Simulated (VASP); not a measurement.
# CdTe (F-43m) in VASP: a series of runs

The runs below take CdTe through single point, relaxation of cell and atoms, with PBEsol.

Everything below comes from runs of VASP 6.6.1. Logs are shortened: lines on timing, memory, paths and dates and some standing lists are left out, and cuts for length are marked.

### Step 1. The cell of the first run

The structure is cubic, space group F-43m (No. 216). The conventional cell has a = 6.490 Å, b = 6.490 Å, c = 6.490 Å, α = 90.00°, β = 90.00°, γ = 90.00°. Cd (site symmetry -43m) has 4 Te at 2.81 Å within 3.7 Å. Within 3.7 Å of Te (site symmetry -43m) lie 4 Cd at 2.81 Å.

### Step 2. Single point, PBEsol

File INCAR:

```
PREC = Accurate ; ENCUT = 520
EDIFF = 1E-6 ; ISMEAR = 0
SIGMA = 0.02 ; LREAL = F
LASPH = T ; NELM = 80
ALGO = Normal ; ISIF = 2
LWAVE = F ; LCHARG = T
GGA = PS ; LELF = T
LVHAR = T ; NBANDS = 16
```

File KPOINTS:

```
regular mesh
0
Gamma
  6 6 6
```

File POSCAR:

```
CdTe
1.0
    0.0000000000      3.2451443190      3.2451443190
    3.2451443190      0.0000000000      3.2451443190
    3.2451443190      3.2451443190      0.0000000000
Cd Te
1 1
Direct
    0.0000000000      0.0000000000      0.0000000000
    0.2500000000      0.2500000000      0.2500000000
```

Potentials or basis: VASP PAW PBE potentials, release 64 (Cd, Te).

The run is started by

```sh
$ cat potpaw_PBE.64/Cd/POTCAR potpaw_PBE.64/Te/POTCAR > POTCAR
$ mpirun -np 1 vasp_std > vasp.out
```

OUTCAR:

```text
PREC = Accurate
   ENCUT = 520
   EDIFF = 1E-6
   ISMEAR = 0
   LREAL = F
   LASPH = T
   NELM = 80
   ISIF = 2
   GGA = PS

 ion  position               nearest neighbor table
   1  0.000  0.000  0.000-   2 2.81   2 2.81   2 2.81   2 2.81
   2  0.250  0.250  0.250-   1 2.81   1 2.81   1 2.81   1 2.81

  LATTYP: Found a face centered cubic cell.
 ALAT       =     6.4902886380

  Lattice vectors:

 A1 = (   0.0000000000,   3.2451443190,   3.2451443190)
 A2 = (   3.2451443190,   0.0000000000,   3.2451443190)
 A3 = (   3.2451443190,   3.2451443190,   0.0000000000)

Analysis of symmetry for initial positions (statically):
=====================================================================
 Subroutine PRICEL returns:
 Original cell was already a primitive cell.

 Routine SETGRP: Setting up the symmetry group for a
 face centered cubic supercell.

 Subroutine GETGRP returns: Found 24 space group operations
 (whereof 24 operations were pure point group operations)
 out of a pool of 48 trial point group operations.

The static configuration has the point symmetry T_d .

Analysis of symmetry for dynamics (positions and initial velocities):
=====================================================================
 Subroutine PRICEL returns:
 Original cell was already a primitive cell.

 Routine SETGRP: Setting up the symmetry group for a
 face centered cubic supercell.

 Subroutine GETGRP returns: Found 24 space group operations
 (whereof 24 operations were pure point group operations)
 out of a pool of 48 trial point group operations.

The dynamic configuration has the point symmetry T_d .

 Subroutine INISYM returns: Found 24 space group operations
 (whereof 24 operations are pure point group operations),
 and found     1 'primitive' translations

----------------------------------------------------------------------------------------

                                     Primitive cell

  volume of cell :      68.3490

  direct lattice vectors                    reciprocal lattice vectors
     0.000000000  3.245144319  3.245144319    -0.154076352  0.154076352  0.154076352
     3.245144319  0.000000000  3.245144319     0.154076352 -0.154076352  0.154076352
     3.245144319  3.245144319  0.000000000     0.154076352  0.154076352 -0.154076352

  length of vectors
     4.589327108  4.589327108  4.589327108     0.266868071  0.266868071  0.266868071

  position of ions in fractional coordinates (direct lattice)
     0.000000000  0.000000000  0.000000000
[... 69 lines left out ...]
   EDIFF  = 0.1E-05   stopping-criterion for ELM
   LREAL  =      F    real-space projection
   EDIFFG = 0.1E-04   stopping-criterion for IOM
   NSW    =      0    number of steps for IOM
   IBRION =     -1    ionic relax: 0-MD 1-quasi-New 2-CG
   NFREE  =      0    steps in history (QN), initial steepest desc. (CG)
   ISIF   =      2    stress and relaxation
   ISYM   =      2    0-nonsym 1-usesym 2-fastsym
   POTIM  = 0.5000    time-step for ionic-motion
   TEBEG  =    0.0;   TEEND  =   0.0 temperature during run
   PSTRESS=    0.0 pullay stress
   NELECT =      18.0000    total number of electrons
   NUPDOWN=      -1.0000    fix difference up-down
   EMIN   =  10.00;   EMAX   =-10.00  energy-range for DOS
   EFERMI =   0.00;   METHOD = LEGACY
   ISMEAR =     0;   SIGMA  =   0.02  broadening in eV -4-tet -1-fermi 0-gaus
   EFERMI_NEDOS =   21; number of points for ismear=-14 and -15
   IALGO  =     38    algorithm
   IMIX   =      4    mixing-type and parameters
     AMIX     =   0.40;   BMIX     =  1.00
     AMIX_MAG =   1.60;   BMIX_MAG =  1.00
  volume/ion in A,a.u.               =      34.17       230.62
  Fermi-wavevector in a.u.,A,eV,Ry     =   1.049353  1.982990 14.981946  1.101142
  Thomas-Fermi vector in A             =   2.184312
   LORBIT       =      0    0 simple, 1 ext, 2 COOP (PROOUT), +10 PAW based schemes
   GGA     = PS    functional components
   LHFCALC =     F    Hartree Fock is set to
   AEXX    =    0.0000 exact exchange contribution
   IVDW    =     0    specifies the selected vdW correction
   LEPSILON=     F    determine dielectric tensor
   LRPA    =     F    only Hartree local field effects (RPA)
 non-spin polarized calculation
 Gauss-broadening in eV      SIGMA  =   0.02
  energy-cutoff  :      520.00
  volume of cell :       68.35
 maximum number of plane-waves:      1868
 NGX is ok and might be reduce to    36
   NGX = 17   NGY = 17   NGZ = 17

 number of electron      17.9999997 magnetization

 Free energy of the ion-electron system (eV)
  ---------------------------------------------------
  ext. energy  EPLUGINS =         0.00000000
  ---------------------------------------------------
  free energy    TOTEN  =        -5.48357811 eV

  energy without entropy =       -5.48357811  energy(sigma->0) =       -5.48357811

 E-fermi :   2.2945     XC(G=0):  -8.7607

 val. band max:        2.1756342916   @ k =   0.0000   0.0000   0.0000
 cond. band min:       2.8232700667   @ k =   0.0000   0.0000   0.0000
 fundamental gap:      0.6476357751
 Fermi energy:         2.2945397792

 k-point     1 :       0.0000    0.0000    0.0000
  band No.  band energies     occupation
      1      -9.0115      2.00000
      2      -6.0690      2.00000
      3      -6.0690      2.00000
      4      -6.0690      2.00000
      5      -5.8075      2.00000
      6      -5.8075      2.00000
[... 281 lines left out ...]
      3      -5.9366      2.00000
      4      -5.8558      2.00000
      5      -5.7947      2.00000
      6      -5.2669      2.00000
[... 8 lines left out ...]
     15      13.2030      0.00000
     16      13.4373      0.00000

------------------------ aborting loop because EDIFF is reached ----------------------------------------

  FORCE on cell =-STRESS in cart. coord.  units (eV):
  Direction    XX          YY          ZZ          XY          YZ          ZX
  --------------------------------------------------------------------------------------
  -------------------------------------------------------------------------------------
  Total        0.0677708      0.0677708      0.0677708     -0.0000000      0.0000000      0.0000000
  in kB        1.5886240      1.5886240      1.5886240     -0.0000000      0.0000000      0.0000000
  external PRESSURE =       1.5886240 kB  Pullay stress =       0.0000000 kB

 VOLUME and BASIS-vectors are now :
 -----------------------------------------------------------------------------
  energy-cutoff  :      520.00
  volume of cell :       68.35
      direct lattice vectors                 reciprocal lattice vectors
     0.000000000  3.245144319  3.245144319    -0.154076352  0.154076352  0.154076352
     3.245144319  0.000000000  3.245144319     0.154076352 -0.154076352  0.154076352
     3.245144319  3.245144319  0.000000000     0.154076352  0.154076352 -0.154076352

 POSITION                                       TOTAL-FORCE (eV/Angst)
 -----------------------------------------------------------------------------------
      0.00000      0.00000      0.00000        -0.000000     -0.000000      0.000000
      1.62257      1.62257      1.62257         0.000000      0.000000     -0.000000
 -----------------------------------------------------------------------------------
    total drift:                               -0.000000     -0.000000     -0.000000

  FREE ENERGIE OF THE ION-ELECTRON SYSTEM (eV)
  ---------------------------------------------------
  free  energy   TOTEN  =        -5.4835781149 eV

  energy  without entropy=       -5.4835781149  energy(sigma->0) =       -5.48357811
```

OSZICAR:

```text
N       E                     dE             d eps       ncg     rms          rms(c)
DAV:   1     0.977908861800E+02    0.97791E+02   -0.83727E+03   512   0.985E+02
DAV:   2    -0.215723913938E+01   -0.99948E+02   -0.94487E+02   600   0.234E+02
DAV:   3    -0.570904088985E+01   -0.35518E+01   -0.35451E+01   656   0.458E+01
DAV:   4    -0.574058916633E+01   -0.31548E-01   -0.31547E-01   744   0.380E+00
DAV:   5    -0.574069690063E+01   -0.10773E-03   -0.10773E-03   640   0.190E-01    0.539E+00
DAV:   6    -0.550251672842E+01    0.23818E+00   -0.43500E-01   608   0.829E+00    0.449E+00
DAV:   7    -0.548443084363E+01    0.18086E-01   -0.99331E-02   576   0.209E+00    0.183E+00
DAV:   8    -0.548354478187E+01    0.88606E-03   -0.10086E-02   592   0.114E+00    0.471E-01
DAV:   9    -0.548352655933E+01    0.18223E-04   -0.75063E-04   584   0.296E-01    0.111E-01
DAV:  10    -0.548355660763E+01   -0.30048E-04   -0.10517E-04   640   0.949E-02    0.538E-02
DAV:  11    -0.548358011159E+01   -0.23504E-04   -0.46704E-05   592   0.404E-02    0.376E-02
DAV:  12    -0.548357826823E+01    0.18434E-05   -0.36194E-06   600   0.132E-02    0.197E-02
DAV:  13    -0.548357811485E+01    0.15338E-06   -0.51087E-07   448   0.349E-03
   1 F= -.54835781E+01 E0= -.54835781E+01  d E =-.698893E-19
```

Run time: 8.9 s. Hardware: 1 thread of Intel Xeon 6975P-C (Granite Rapids), shared host; peak memory 0.2 GiB.

Results:

```yaml
Free_energy: -5.4836 eV
Pressure: 0.2 GPa
Band_gap_on_the_k_mesh: 0.65 eV
```

Levels at points of the mesh, in eV from the valence-band top:
```csv
k point,band 7,band 8,band 9,band 10,band 11,band 12
"(0.00, 0.00, 0.00)",0.00,0.00,0.00,0.65,4.55,4.55
"(0.50, 0.00, 0.00)",-4.45,-0.78,-0.78,1.73,5.13,5.13
"(0.50, 0.50, 0.00)",-4.33,-1.87,-1.87,2.50,2.60,8.70
```

Caveat: the PAW data sets were made with another functional, which shifts forces and pressure a little; spin-orbit coupling is left out, which moves the levels of the heavy elements.

(Part 1 of 2 ends here.)
